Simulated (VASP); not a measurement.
# Al15CdN16 (a cell with a defect) in VASP: a series of runs, part 3 of 3

VASP 6.6.1. Earlier steps stand in the parts before.

## (4) Relaxation of the atoms, PBE

The input, INCAR:

```
  PREC = Accurate
  ENCUT = 520
  EDIFF = 1E-7
  ISMEAR = 0
  SIGMA = 0.01
  LREAL = Auto
  LASPH = T
  NELM = 80
  ALGO = Normal
  ISIF = 2
  LWAVE = F
  LCHARG = F
  GGA = PE
  IBRION = 2
  NSW = 100
  EDIFFG = -0.03
  NELECT = 138.0
```

The input, KPOINTS:

```
Automatic mesh
0
Gamma
  1 1 1
  0.25 0.25 0.25
```

The input, POSCAR:

```
Al15CdN16
1.0
    6.2595139100      0.0000000600      0.0000000000
   -3.1297570100      5.4208980300      0.0000000000
    0.0000000000      0.0000000000     10.0348065900
Al Cd N
15 1 16
Direct
    0.3333333300      0.1666666700      0.2496176900
    0.3333333300      0.1666666700      0.7496176900
    0.1666666700      0.3333333300      0.9996176900
    0.3333333300      0.6666666700      0.2496176900
    0.1666666700      0.8333333300      0.4996176900
    0.3333333300      0.6666666700      0.7496176900
    0.1666666700      0.8333333300      0.9996176900
    0.8333333300      0.1666666700      0.2496176900
    0.6666666700      0.3333333300      0.4996176900
    0.8333333300      0.1666666700      0.7496176900
    0.6666666700      0.3333333300      0.9996176900
    0.8333333300      0.6666666700      0.2496176900
    0.6666666700      0.8333333300      0.4996176900
    0.8333333300      0.6666666700      0.7496176900
    0.6666666700      0.8333333300      0.9996176900
    0.1666666700      0.3333333300      0.4996176900
    0.3333333300      0.1666666700      0.4403823100
    0.1666666700      0.3333333300      0.1903823100
    0.3333333300      0.1666666700      0.9403823100
    0.1666666700      0.3333333300      0.6903823100
    0.3333333300      0.6666666700      0.4403823100
    0.1666666700      0.8333333300      0.1903823100
    0.3333333300      0.6666666700      0.9403823100
    0.1666666700      0.8333333300      0.6903823100
    0.8333333300      0.1666666700      0.4403823100
    0.6666666700      0.3333333300      0.1903823100
    0.8333333300      0.1666666700      0.9403823100
    0.6666666700      0.3333333300      0.6903823100
    0.8333333300      0.6666666700      0.4403823100
    0.6666666700      0.8333333300      0.1903823100
    0.8333333300      0.6666666700      0.9403823100
    0.6666666700      0.8333333300      0.6903823100
```

Potentials or basis: VASP PAW PBE potentials, release 64 (Al, Cd, N).

Command:

```console
> cat potpaw_PBE.64/Al/POTCAR potpaw_PBE.64/Cd/POTCAR potpaw_PBE.64/N/POTCAR > POTCAR
> mpirun -np 1 vasp_std > vasp.out
```

OUTCAR:

```text
PREC = Accurate
   ENCUT = 520
   EDIFF = 1E-7
   ISMEAR = 0
   LREAL = Auto
   LASPH = T
   NELM = 80
   ISIF = 2
   GGA = PE
   IBRION = 2
   NSW = 100
   EDIFFG = -0.03
   NELECT = 138.0

 ion  position               nearest neighbor table
   1  0.333  0.167  0.250-  18 1.90  26 1.90  22 1.90  17 1.91   3 3.09  16 3.09  11 3.09   9 3.09
                             7 3.09   5 3.09  12 3.13  12 3.13   8 3.13   8 3.13   4 3.13   4 3.13
   2  0.333  0.167  0.750-  20 1.90  28 1.90  24 1.90  19 1.91   3 3.09  16 3.09  11 3.09   9 3.09
                             7 3.09   5 3.09  14 3.13  14 3.13  10 3.13  10 3.13   6 3.13   6 3.13
   3  0.167  0.333  1.000-  19 1.90  27 1.90  23 1.90  18 1.91   1 3.09   2 3.09   8 3.09  10 3.09
                             4 3.09   6 3.09  15 3.13  15 3.13  11 3.13  11 3.13   7 3.13   7 3.13
   4  0.333  0.667  0.250-  22 1.90  30 1.90  18 1.90  21 1.91   5 3.09   7 3.09  13 3.09  15 3.09
                             3 3.09  16 3.09   8 3.13   8 3.13  12 3.13  12 3.13   1 3.13   1 3.13
   5  0.167  0.833  0.500-  21 1.90  29 1.90  17 1.90  24 1.91   4 3.09   6 3.09  12 3.09  14 3.09
                             1 3.09   2 3.09   9 3.13   9 3.13  13 3.13  13 3.13  16 3.13  16 3.13
   6  0.333  0.667  0.750-  24 1.90  32 1.90  20 1.90  23 1.91   5 3.09   7 3.09  13 3.09  15 3.09
                             3 3.09  16 3.09  10 3.13  10 3.13  14 3.13  14 3.13   2 3.13   2 3.13
   7  0.167  0.833  1.000-  23 1.90  31 1.90  19 1.90  22 1.91   4 3.09   6 3.09  12 3.09  14 3.09
                             1 3.09   2 3.09  11 3.13  11 3.13  15 3.13  15 3.13   3 3.13   3 3.13
   8  0.833  0.167  0.250-  26 1.90  18 1.90  30 1.90  25 1.91   9 3.09  11 3.09   3 3.09  16 3.09
                            15 3.09  13 3.09   4 3.13   4 3.13   1 3.13   1 3.13  12 3.13  12 3.13
   9  0.667  0.333  0.500-  25 1.90  17 1.90  29 1.90  28 1.91   8 3.09  10 3.09   1 3.09   2 3.09
[... 17 lines left out ...]
  19  0.333  0.167  0.940-   3 1.90  11 1.90   7 1.90   2 1.91
  20  0.167  0.333  0.690-   2 1.90  10 1.90   6 1.90  16 1.91
  21  0.333  0.667  0.440-   5 1.90  13 1.90  16 1.90   4 1.91
  22  0.167  0.833  0.190-   4 1.90  12 1.90   1 1.90   7 1.91
[... 8 lines left out ...]
  31  0.833  0.667  0.940-  15 1.90   7 1.90  11 1.90  14 1.91
  32  0.667  0.833  0.690-  14 1.90   6 1.90  10 1.90  13 1.91

  LATTYP: Found a hexagonal cell.
 ALAT       =     6.2595139100
 C/A-ratio  =     1.6031287308

  Lattice vectors:

 A1 = (   6.2595139100,   0.0000000600,   0.0000000000)
 A2 = (  -3.1297570100,   5.4208980300,   0.0000000000)
 A3 = (   0.0000000000,   0.0000000000,  10.0348065900)

Analysis of symmetry for initial positions (statically):
=====================================================================
 Subroutine PRICEL returns:
 Original cell was already a primitive cell.

 Routine SETGRP: Setting up the symmetry group for a
 hexagonal supercell.

 Subroutine GETGRP returns: Found  6 space group operations
 (whereof  2 operations were pure point group operations)
 out of a pool of 24 trial point group operations.

The static configuration has the point symmetry C_1h.
 The point group associated with its full space group is C_3v.

Analysis of symmetry for dynamics (positions and initial velocities):
=====================================================================
 Subroutine PRICEL returns:
 Original cell was already a primitive cell.

 Routine SETGRP: Setting up the symmetry group for a
 hexagonal supercell.

 Subroutine GETGRP returns: Found  6 space group operations
 (whereof  2 operations were pure point group operations)
 out of a pool of 24 trial point group operations.

The dynamic configuration has the point symmetry C_1h.
 The point group associated with its full space group is C_3v.

 Subroutine INISYM returns: Found  6 space group operations
 (whereof  2 operations are pure point group operations),
 and found     1 'primitive' translations

[... 138 lines left out ...]
   POTIM  = 0.5000    time-step for ionic-motion
   TEBEG  =    0.0;   TEEND  =   0.0 temperature during run
   PSTRESS=    0.0 pullay stress
   NELECT =     138.0000    total number of electrons
   NUPDOWN=      -1.0000    fix difference up-down
   EMIN   =  10.00;   EMAX   =-10.00  energy-range for DOS
   EFERMI =   0.00;   METHOD = LEGACY
   ISMEAR =     0;   SIGMA  =   0.01  broadening in eV -4-tet -1-fermi 0-gaus
   EFERMI_NEDOS =   21; number of points for ismear=-14 and -15
   IALGO  =     38    algorithm
   IMIX   =      4    mixing-type and parameters
     AMIX     =   0.40;   BMIX     =  1.00
     AMIX_MAG =   1.60;   BMIX_MAG =  1.00
  volume/ion in A,a.u.               =      10.64        71.81
  Fermi-wavevector in a.u.,A,eV,Ry     =   1.211512  2.289425 19.970092  1.467760
  Thomas-Fermi vector in A             =   2.347025
   LORBIT       =      0    0 simple, 1 ext, 2 COOP (PROOUT), +10 PAW based schemes
   GGA     = PE    functional components
   LHFCALC =     F    Hartree Fock is set to
   AEXX    =    0.0000 exact exchange contribution
   IVDW    =     0    specifies the selected vdW correction
   LEPSILON=     F    determine dielectric tensor
   LRPA    =     F    only Hartree local field effects (RPA)
 conjugate gradient relaxation of ions
 non-spin polarized calculation
 Gauss-broadening in eV      SIGMA  =   0.01
  energy-cutoff  :      520.00
  volume of cell :      340.50
 maximum number of plane-waves:      9148
 NGX is ok and might be reduce to    48
   NGX = 23   NGY = 23   NGZ = 37

--------------------------------------- Ionic step        1  -------------------------------------------

 number of electron     137.9999981 magnetization

 Free energy of the ion-electron system (eV)
  ---------------------------------------------------
  ext. energy  EPLUGINS =         0.00000000
  ---------------------------------------------------
  free energy    TOTEN  =      -222.46094911 eV

  energy without entropy =     -222.46094911  energy(sigma->0) =     -222.46094911

------------------------ aborting loop because EDIFF is reached ----------------------------------------

  FORCE on cell =-STRESS in cart. coord.  units (eV):
  Direction    XX          YY          ZZ          XY          YZ          ZX
  --------------------------------------------------------------------------------------
  -------------------------------------------------------------------------------------
  Total       24.5552646     24.5552646     32.2812552     -0.0000000     -0.0000000      0.0000000
  in kB      115.5405271    115.5405271    151.8938326     -0.0000001     -0.0000000      0.0000000
  external PRESSURE =     127.6582956 kB  Pullay stress =       0.0000000 kB
[... 179 lines left out ...]
  FREE ENERGIE OF THE ION-ELECTRON SYSTEM (eV)
  ---------------------------------------------------
  free  energy   TOTEN  =      -225.2779099055 eV

  energy  without entropy=     -225.2779099055  energy(sigma->0) =     -225.27790991

[... ionic steps 4 to 13 ...]

--------------------------------------- Ionic step       14  -------------------------------------------

 number of electron     138.0000002 magnetization

------------------------ aborting loop because EDIFF is reached ----------------------------------------
[... 127 lines left out ...]
--------------------------------------- Ionic step       16  -------------------------------------------

 number of electron     138.0000003 magnetization

 Free energy of the ion-electron system (eV)
  ---------------------------------------------------
  ext. energy  EPLUGINS =         0.00000000
  ---------------------------------------------------
  free energy    TOTEN  =      -225.48020022 eV

  energy without entropy =     -225.48020022  energy(sigma->0) =     -225.48020022

 E-fermi :   6.4950     XC(G=0): -11.0034

 val. band max:        6.3884100916   @ k =   0.2500   0.2500   0.2500
 cond. band min:      11.2142066349   @ k =   0.2500   0.2500   0.2500
 fundamental gap:      4.8257965434
 Fermi energy:         6.4950078480

 k-point     1 :       0.2500    0.2500    0.2500
  band No.  band energies     occupation
      1      -8.8381      2.00000
      2      -8.3420      2.00000
      3      -8.2351      2.00000
      4      -8.1762      2.00000
      5      -7.8339      2.00000
      6      -7.7173      2.00000
[... 73 lines left out ...]
     80      12.7525      0.00000
     81      12.9729      0.00000
 [bands above 81 left out]

------------------------ aborting loop because EDIFF is reached ----------------------------------------

  FORCE on cell =-STRESS in cart. coord.  units (eV):
  Direction    XX          YY          ZZ          XY          YZ          ZX
  --------------------------------------------------------------------------------------
  -------------------------------------------------------------------------------------
  Total       18.5248184     18.5248184     29.0588505     -0.0000000     -0.0000000      0.0000000
  in kB       87.1653116     87.1653116    136.7313674     -0.0000000     -0.0000000      0.0000000
  external PRESSURE =     103.6873302 kB  Pullay stress =       0.0000000 kB
[... 47 lines left out ...]
  FREE ENERGIE OF THE ION-ELECTRON SYSTEM (eV)
  ---------------------------------------------------
  free  energy   TOTEN  =      -225.4802002198 eV

  energy  without entropy=     -225.4802002198  energy(sigma->0) =     -225.48020022

 reached required accuracy - stopping structural energy minimisation
```

Run time: 26 min. Hardware: 1 thread of Intel Xeon 8259CL, shared host; peak memory 0.5 GiB.

Results:

```
Free energy                  : -225.4802 eV
Energy gained by relaxing    : 94.4 meV/atom
Ionic steps                  : 16
Largest force after relaxing : 0.024 eV/Å
```

Forces on the atoms (eV/Å):
```
Al   0.001  0.000 -0.009
Al  -0.001  0.001  0.006
Al   0.000  0.000 -0.017
Al   0.000  0.001 -0.009
Al   0.001  0.001 -0.004
Al   0.000 -0.002  0.006
Al   0.004  0.002  0.004
Al  -0.001  0.000 -0.009
Al   0.000 -0.001 -0.004
Al   0.001  0.001  0.006
Al   0.000 -0.004  0.004
Al   0.000  0.000 -0.024
Al  -0.001  0.001 -0.004
Al   0.000  0.000  0.019
Al  -0.004  0.002  0.004
Cd   0.000  0.000  0.010
N    0.009 -0.005  0.013
N    0.000  0.000 -0.005
N    0.000  0.000 -0.004
N    0.000  0.000 -0.003
N    0.000  0.010  0.013
N   -0.001 -0.001  0.005
N    0.000  0.000 -0.004
N   -0.006 -0.003  0.000
N   -0.009 -0.005  0.013
N    0.000  0.001  0.005
N    0.000  0.000 -0.004
N    0.000  0.007  0.000
N    0.000  0.000 -0.003
N    0.001 -0.001  0.005
N    0.000  0.000 -0.010
N    0.006 -0.003  0.000
```

The path:
| step | energy change (eV) | largest force (eV/Å) | pressure (GPa) |
| --- | --- | --- | --- |
| 1 | 0.0000 | 7.5360 | 12.77 |
| 2 | -1.6421 | 3.1848 | 11.89 |
| 3 | -2.8170 | 0.9522 | 10.78 |
| 4 | -2.9364 | 0.5343 | 10.45 |
| 5 | -2.9439 | 0.5396 | 10.50 |
| 6 | -2.9843 | 0.2630 | 10.45 |
| 7 | -2.9853 | 0.2854 | 10.44 |
| 8 | -3.0043 | 0.2443 | 10.44 |
| 9 | -3.0058 | 0.2319 | 10.45 |
| 10 | -3.0149 | 0.1218 | 10.40 |
| 11 | -3.0151 | 0.1117 | 10.38 |
| 12 | -3.0176 | 0.0758 | 10.39 |
| 13 | -3.0176 | 0.0716 | 10.39 |
| 14 | -3.0189 | 0.0420 | 10.38 |
| 15 | -3.0190 | 0.0422 | 10.38 |
| 16 | -3.0193 | 0.0245 | 10.37 |

Final structure:
```xyz
32
Lattice="6.2595 0.0000 0.0000 -3.1298 5.4209 0.0000 0.0000 0.0000 10.0348" Properties=species:S:1:pos:R:3 pbc="T T T"
Al    1.5742    0.8981    2.4876
Al    1.5782    0.8958    7.5674
Al    0.0000    1.8070    9.9935
Al    0.0000    3.6248    2.4876
Al   -1.5444    4.5292    4.9895
Al    0.0000    3.6293    7.5674
Al   -1.5715    4.5136    0.0075
Al    4.6853    0.8981    2.4876
Al    3.1298    1.7833    4.9895
Al    4.6813    0.8958    7.5674
Al    3.1298    1.8146    0.0075
Al    3.1298    3.6139    2.5201
Al    1.5444    4.5292    4.9895
Al    3.1298    3.6139    7.5001
Al    1.5715    4.5136    0.0075
Cd    0.0000    1.8070    5.0789
N     1.7166    0.8159    4.3217
N     0.0000    1.8070    1.8715
N     1.5896    0.8892    9.4650
N     0.0000    1.8070    7.2477
N     0.0000    3.7891    4.3217
N    -1.5822    4.5074    1.8766
N     0.0000    3.6424    9.4650
N    -1.5590    4.5208    6.9247
N     4.5429    0.8159    4.3217
N     3.1298    1.8270    1.8766
N     4.6700    0.8892    9.4650
N     3.1298    1.8002    6.9247
N     3.1298    3.6139    4.4210
N     1.5822    4.5074    1.8766
N     3.1298    3.6139    9.4056
N     1.5590    4.5208    6.9247
```

Caveat: the k points lie up to 1.16 Å⁻¹ apart; the cell carries a net charge on a neutralising background, which shifts energy and pressure; the cell is charged against a uniform background, so pressure and absolute levels hang on convention.
